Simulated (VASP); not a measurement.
# Sn3Bi (Pm-3m) in VASP: a series of runs, part 2 of 2

VASP 6.6.1. The steps go on from the part before.

## Step 3: Single point, r2SCAN

This run uses another cell than the first one, of 28.51 Å³/atom.

File POSCAR:

```
Sn3Bi
1.0
    4.8493661618      0.0000000000      0.0000000000
    0.0000000000      4.8493661618      0.0000000000
    0.0000000000      0.0000000000      4.8493661618
Sn Bi
3 1
Direct
    0.0000000000      0.5000000000      0.5000000000
    0.5000000000      0.0000000000      0.5000000000
    0.5000000000      0.5000000000      0.0000000000
    0.0000000000      0.0000000000      0.0000000000
```

File INCAR.step1:

```
  PREC = Accurate
  ENCUT = 520
  ISMEAR = 0
  SIGMA = 0.1
  LREAL = F
  LASPH = T
  NELM = 80
  NBANDS = 36
  GGA = PE
  ALGO = Normal
  EDIFF = 1E-4
  LWAVE = T
  LCHARG = F
```

File INCAR.step2:

```
  PREC = Accurate
  ENCUT = 520
  EDIFF = 1E-6
  ISMEAR = 0
  SIGMA = 0.1
  LREAL = F
  LASPH = T
  NELM = 80
  ALGO = Normal
  ISIF = 2
  LWAVE = F
  LCHARG = T
  METAGGA = R2SCAN
  LMIXTAU = T
  LELF = T
  LVHAR = T
  NBANDS = 36
  ISTART = 1
```

File KPOINTS:

```
regular mesh
0
Gamma
  10 10 10
```

Potentials or basis: VASP PAW PBE potentials, release 64 (Sn_d, Bi_d).

Launch:

```sh
$ cat potpaw_PBE.64/Sn_d/POTCAR potpaw_PBE.64/Bi_d/POTCAR > POTCAR
$ cp INCAR.step1 INCAR
$ mpirun -np 1 vasp_std > vasp.out
$ cp INCAR.step2 INCAR
$ mpirun -np 1 vasp_std > vasp.out
```

OUTCAR:

```text
PREC = Accurate
   ENCUT = 520
   EDIFF = 1E-6
   ISMEAR = 0
   LREAL = F
   LASPH = T
   NELM = 80
   ISIF = 2
   METAGGA = R2SCAN
   ISTART = 1

 ion  position               nearest neighbor table
   1  0.000  0.500  0.500-   2 3.43   3 3.43   4 3.43   3 3.43   4 3.43   2 3.43   4 3.43   4 3.43
                             2 3.43   3 3.43   3 3.43   2 3.43
   2  0.500  0.000  0.500-   1 3.43   3 3.43   4 3.43   3 3.43   4 3.43   1 3.43   3 3.43   3 3.43
                             1 3.43   4 3.43   4 3.43   1 3.43
   3  0.500  0.500  0.000-   1 3.43   2 3.43   4 3.43   1 3.43   2 3.43   2 3.43   4 3.43   2 3.43
                             1 3.43   4 3.43   1 3.43   4 3.43
   4  0.000  0.000  0.000-   1 3.43   2 3.43   3 3.43   1 3.43   2 3.43   1 3.43   3 3.43   1 3.43
                             2 3.43   3 3.43   2 3.43   3 3.43

  LATTYP: Found a simple cubic cell.
 ALAT       =     4.8493661618

  Lattice vectors:

 A1 = (   4.8493661618,   0.0000000000,   0.0000000000)
 A2 = (   0.0000000000,   4.8493661618,   0.0000000000)
 A3 = (   0.0000000000,   0.0000000000,   4.8493661618)

Analysis of symmetry for initial positions (statically):
=====================================================================
 Subroutine PRICEL returns:
 Original cell was already a primitive cell.

 Routine SETGRP: Setting up the symmetry group for a
 simple cubic supercell.

 Subroutine GETGRP returns: Found 48 space group operations
 (whereof 48 operations were pure point group operations)
 out of a pool of 48 trial point group operations.

The static configuration has the point symmetry O_h .

Analysis of symmetry for dynamics (positions and initial velocities):
=====================================================================
 Subroutine PRICEL returns:
 Original cell was already a primitive cell.

 Routine SETGRP: Setting up the symmetry group for a
 simple cubic supercell.

 Subroutine GETGRP returns: Found 48 space group operations
 (whereof 48 operations were pure point group operations)
 out of a pool of 48 trial point group operations.

The dynamic configuration has the point symmetry O_h .

 Subroutine INISYM returns: Found 48 space group operations
 (whereof 48 operations are pure point group operations),
 and found     1 'primitive' translations

----------------------------------------------------------------------------------------

                                     Primitive cell

  volume of cell :     114.0394

  direct lattice vectors                    reciprocal lattice vectors
     4.849366162  0.000000000  0.000000000     0.206212517  0.000000000  0.000000000
     0.000000000  4.849366162  0.000000000     0.000000000  0.206212517  0.000000000
     0.000000000  0.000000000  4.849366162     0.000000000  0.000000000  0.206212517

  length of vectors
     4.849366162  4.849366162  4.849366162     0.206212517  0.206212517  0.206212517

  position of ions in fractional coordinates (direct lattice)
     0.000000000  0.500000000  0.500000000
     0.500000000  0.000000000  0.500000000
     0.500000000  0.500000000  0.000000000
     0.000000000  0.000000000  0.000000000

  ion indices of the primitive-cell ions
   primitive index   ion index
                 1           1
                 2           2
[... 26 lines left out ...]

 Found     56 irreducible k-points:

 Following reciprocal coordinates:
            Coordinates               Weight
  0.000000  0.000000  0.000000      1.000000
  0.100000  0.000000  0.000000      6.000000
  0.200000  0.000000  0.000000      6.000000
  0.300000  0.000000  0.000000      6.000000
  0.400000  0.000000  0.000000      6.000000
  0.500000  0.000000  0.000000      3.000000
[... 16 lines left out ...]
  0.200000  0.100000  0.100000     24.000000
  0.300000  0.100000  0.100000     24.000000
 [... further k-points ...]
   k-points           NKPTS =     56   k-points in BZ     NKDIM =     56   number of bands    NBANDS=     36
   number of dos      NEDOS =    301   number of ions     NIONS =      4
   total plane-waves  NPLWV =  46656
   dimension x,y,z NGX =    36 NGY =   36 NGZ =   36
   dimension x,y,z NGXF=    72 NGYF=   72 NGZF=   72
   ions per type =               3   1
   NGX,Y,Z   is equivalent  to a cutoff of  12.34, 12.34, 12.34 a.u.
   NGXF,Y,Z  is equivalent  to a cutoff of  24.68, 24.68, 24.68 a.u.
 SYSTEM =  unknown system
   PREC   = accura    normal or accurate (medium, high low for compatibility)
   ISTART =      1    job   : 0-new  1-cont  2-samecut
   ICHARG =      0    charge: 1-file 2-atom 10-const
   ISPIN  =      1    spin polarized calculation?
   LNONCOLLINEAR =      F non collinear calculations
   LSORBIT =      F    spin-orbit coupling
   LASPH  =      T    aspherical Exc in radial PAW
   ENCUT  =  520.0 eV  38.22 Ry    6.18 a.u.   9.02  9.02  9.02*2*pi/ulx,y,z
   NELM   =     80;   NELMIN=  2; NELMDL=  0     # of ELM steps
   EDIFF  = 0.1E-05   stopping-criterion for ELM
   LREAL  =      F    real-space projection
   EDIFFG = 0.1E-04   stopping-criterion for IOM
   NSW    =      0    number of steps for IOM
   IBRION =     -1    ionic relax: 0-MD 1-quasi-New 2-CG
   NFREE  =      0    steps in history (QN), initial steepest desc. (CG)
   ISIF   =      2    stress and relaxation
   ISYM   =      2    0-nonsym 1-usesym 2-fastsym
   POTIM  = 0.5000    time-step for ionic-motion
   TEBEG  =    0.0;   TEEND  =   0.0 temperature during run
   PSTRESS=    0.0 pullay stress
   NELECT =      57.0000    total number of electrons
   NUPDOWN=      -1.0000    fix difference up-down
   EMIN   =  10.00;   EMAX   =-10.00  energy-range for DOS
   EFERMI =   0.00;   METHOD = LEGACY
   ISMEAR =     0;   SIGMA  =   0.10  broadening in eV -4-tet -1-fermi 0-gaus
   EFERMI_NEDOS =   21; number of points for ismear=-14 and -15
   IALGO  =     38    algorithm
   IMIX   =      4    mixing-type and parameters
     AMIX     =   0.40;   BMIX     =  1.00
     AMIX_MAG =   1.60;   BMIX_MAG =  1.00
  volume/ion in A,a.u.               =      28.51       192.39
  Fermi-wavevector in a.u.,A,eV,Ry     =   1.299216  2.455163 22.966132  1.687963
  Thomas-Fermi vector in A             =   2.430494
   LORBIT       =      0    0 simple, 1 ext, 2 COOP (PROOUT), +10 PAW based schemes
   METAGGA = R2SCAN    functional components
   LHFCALC =     F    Hartree Fock is set to
   AEXX    =    0.0000 exact exchange contribution
   IVDW    =     0    specifies the selected vdW correction
   LEPSILON=     F    determine dielectric tensor
   LRPA    =     F    only Hartree local field effects (RPA)
 non-spin polarized calculation
 Gauss-broadening in eV      SIGMA  =   0.10
  energy-cutoff  :      520.00
  volume of cell :      114.04
 maximum number of plane-waves:      3112
   NGX = 19   NGY = 19   NGZ = 19

 number of electron      57.0000039 magnetization

 Free energy of the ion-electron system (eV)
  ---------------------------------------------------
  ext. energy  EPLUGINS =         0.00000000
  ---------------------------------------------------
  free energy    TOTEN  =      -131.74481483 eV

  energy without entropy =     -131.73314938  energy(sigma->0) =     -131.73898210

 E-fermi :   8.0081     XC(G=0): -11.1607

 val. band max:        7.9751719476   @ k =   0.4000   0.4000   0.0000
 cond. band min:       8.0161252098   @ k =   0.2000   0.2000   0.2000
 fundamental gap:      0.0409532622
 Fermi energy:         8.0081060718

 k-point     1 :       0.0000    0.0000    0.0000
  band No.  band energies     occupation
      1     -15.6926      2.00000
      2     -15.6926      2.00000
      3     -15.6926      2.00000
      4     -15.6895      2.00000
      5     -15.6895      2.00000
      6     -14.4484      2.00000
[... 925 lines left out ...]
     35      13.3017      0.00000
     36      13.9958      0.00000

 [... further k-points ...]

------------------------ aborting loop because EDIFF is reached ----------------------------------------

  FORCE on cell =-STRESS in cart. coord.  units (eV):
  Direction    XX          YY          ZZ          XY          YZ          ZX
  --------------------------------------------------------------------------------------
  -------------------------------------------------------------------------------------
  Total       -0.0223335     -0.0223335     -0.0223335     -0.0000000     -0.0000000      0.0000000
  in kB       -0.3137714     -0.3137714     -0.3137714     -0.0000000     -0.0000000      0.0000000
  external PRESSURE =      -0.3137714 kB  Pullay stress =       0.0000000 kB

 VOLUME and BASIS-vectors are now :
 -----------------------------------------------------------------------------
  energy-cutoff  :      520.00
  volume of cell :      114.04
      direct lattice vectors                 reciprocal lattice vectors
     4.849366162  0.000000000  0.000000000     0.206212517  0.000000000  0.000000000
     0.000000000  4.849366162  0.000000000     0.000000000  0.206212517  0.000000000
     0.000000000  0.000000000  4.849366162     0.000000000  0.000000000  0.206212517

 POSITION                                       TOTAL-FORCE (eV/Angst)
 -----------------------------------------------------------------------------------
      0.00000      2.42468      2.42468         0.000000      0.000000      0.000000
      2.42468      0.00000      2.42468         0.000000      0.000000      0.000000
      2.42468      2.42468      0.00000         0.000000      0.000000      0.000000
      0.00000      0.00000      0.00000         0.000000      0.000000      0.000000
 -----------------------------------------------------------------------------------
    total drift:                                0.000000      0.000000      0.000000

  FREE ENERGIE OF THE ION-ELECTRON SYSTEM (eV)
  ---------------------------------------------------
  free  energy   TOTEN  =      -131.7448148300 eV

  energy  without entropy=     -131.7331493759  energy(sigma->0) =     -131.73898210
```

Wall time 11 min (1 thread of Intel Xeon 8259CL, shared host); peak memory 0.35 GiB.

Results:

```
Free energy            : -131.7448 eV
Pressure               : 0.0 GPa
Band gap on the k mesh : zero (an odd number of electrons rules out a gap without spin polarisation)
```

Levels at points of the mesh, in eV from the Fermi level:
| k point | band 24 | band 25 | band 26 | band 27 | band 28 | band 29 | band 30 | band 31 | band 32 | band 33 |
| --- | --- | --- | --- | --- | --- | --- | --- | --- | --- | --- |
| (0.00, 0.00, 0.00) | -5.24 | -4.25 | -4.25 | -4.25 | 1.29 | 1.29 | 1.29 | 1.81 | 1.81 | 1.81 |
| (0.50, 0.00, 0.00) | -4.92 | -2.61 | -2.61 | -2.00 | -2.00 | -0.72 | -0.27 | 2.36 | 2.56 | 3.20 |
| (0.50, 0.50, 0.00) | -8.11 | -1.87 | -1.31 | -1.31 | -1.16 | -0.82 | -0.16 | -0.16 | -0.14 | 4.64 |
| (0.50, 0.50, 0.50) | -7.19 | -5.26 | -5.26 | -5.26 | -4.83 | 4.72 | 4.72 | 4.72 | 5.51 | 5.51 |

Caveat: the PAW data sets were made with another functional, which shifts forces and pressure a little; spin-orbit coupling is left out, which moves the levels of the heavy elements.

## Step 4: Single point, r2SCAN (29.37 Å³/atom)

This run uses another cell than the first one, of 29.37 Å³/atom.

File POSCAR:

```
Sn3Bi
1.0
    4.8973828109      0.0000000000      0.0000000000
    0.0000000000      4.8973828109      0.0000000000
    0.0000000000      0.0000000000      4.8973828109
Sn Bi
3 1
Direct
    0.0000000000      0.5000000000      0.5000000000
    0.5000000000      0.0000000000      0.5000000000
    0.5000000000      0.5000000000      0.0000000000
    0.0000000000      0.0000000000      0.0000000000
```

File INCAR.step1:

```
SYSTEM = Sn3Bi
PREC = Accurate
ENCUT = 520
ISMEAR = 0
SIGMA = 0.1
LREAL = .FALSE.
LASPH = .TRUE.
NELM = 80
NBANDS = 36
GGA = PE
ALGO = Normal
EDIFF = 1E-4
LWAVE = .TRUE.
LCHARG = .FALSE.
```

File INCAR.step2:

```
SYSTEM = Sn3Bi
PREC = Accurate
ENCUT = 520
EDIFF = 1E-7
ISMEAR = 0
SIGMA = 0.1
LREAL = .FALSE.
LASPH = .TRUE.
NELM = 80
ALGO = Normal
ISIF = 2
LWAVE = .FALSE.
LCHARG = .FALSE.
METAGGA = R2SCAN
LMIXTAU = .TRUE.
NBANDS = 36
ISTART = 1
```

File KPOINTS:

```
regular mesh
0
G
  10 10 10
  0 0 0
```

Launch:

```sh
$ cat potpaw_PBE.64/Sn_d/POTCAR potpaw_PBE.64/Bi_d/POTCAR > POTCAR
$ cp INCAR.step1 INCAR
$ mpirun -np 1 vasp_std > vasp.out
$ cp INCAR.step2 INCAR
$ mpirun -np 1 vasp_std > vasp.out
```

Run time: 9.2 min. Hardware: 1 thread of Intel Xeon 8259CL, shared host; peak memory 0.35 GiB.

It converged, with:

- Free energy: -131.7304 eV
- Pressure: -1.4 GPa
- Band gap on the k mesh: zero (an odd number of electrons rules out a gap without spin polarisation)

Levels at points of the mesh, in eV from the Fermi level:
| k point | band 24 | band 25 | band 26 | band 27 | band 28 | band 29 | band 30 | band 31 | band 32 | band 33 |
| --- | --- | --- | --- | --- | --- | --- | --- | --- | --- | --- |
| (0.00, 0.00, 0.00) | -5.27 | -4.10 | -4.10 | -4.10 | 1.27 | 1.27 | 1.27 | 1.79 | 1.79 | 1.79 |
| (0.50, 0.00, 0.00) | -4.98 | -2.51 | -2.51 | -1.91 | -1.91 | -0.67 | -0.21 | 2.21 | 2.40 | 3.12 |
| (0.50, 0.50, 0.00) | -7.99 | -1.84 | -1.32 | -1.32 | -1.11 | -0.83 | -0.12 | -0.12 | -0.11 | 4.50 |
| (0.50, 0.50, 0.50) | -7.14 | -5.08 | -5.08 | -5.08 | -4.67 | 4.56 | 4.56 | 4.56 | 5.35 | 5.35 |

Caveat: the PAW data sets were made with another functional, which shifts forces and pressure a little; spin-orbit coupling is left out, which moves the levels of the heavy elements.

## Step 5: Summary

```csv
cell,gap on the mesh (eV),pressure (GPa)
"a = 4.944 Å, 4 atoms",none,-2.6
"a = 4.849 Å, 4 atoms",none,0.0
"a = 4.897 Å, 4 atoms",none,-1.4
```

Alike in all rows: task single point; level r2SCAN; potentials or basis VASP PAW PBE potentials, release 64 (Sn_d, Bi_d); no spin polarisation; k mesh 10 × 10 × 10; cutoff (eV) 520; smearing gaussian 0.1 eV.

Caveats: the PAW data sets were made with another functional, which shifts forces and pressure a little; spin-orbit coupling is left out, which moves the levels of the heavy elements.

Absolute energies hang on the potentials; compare differences alone.

The gap in the log of VASP goes by the Fermi energy; the results here count the filled bands.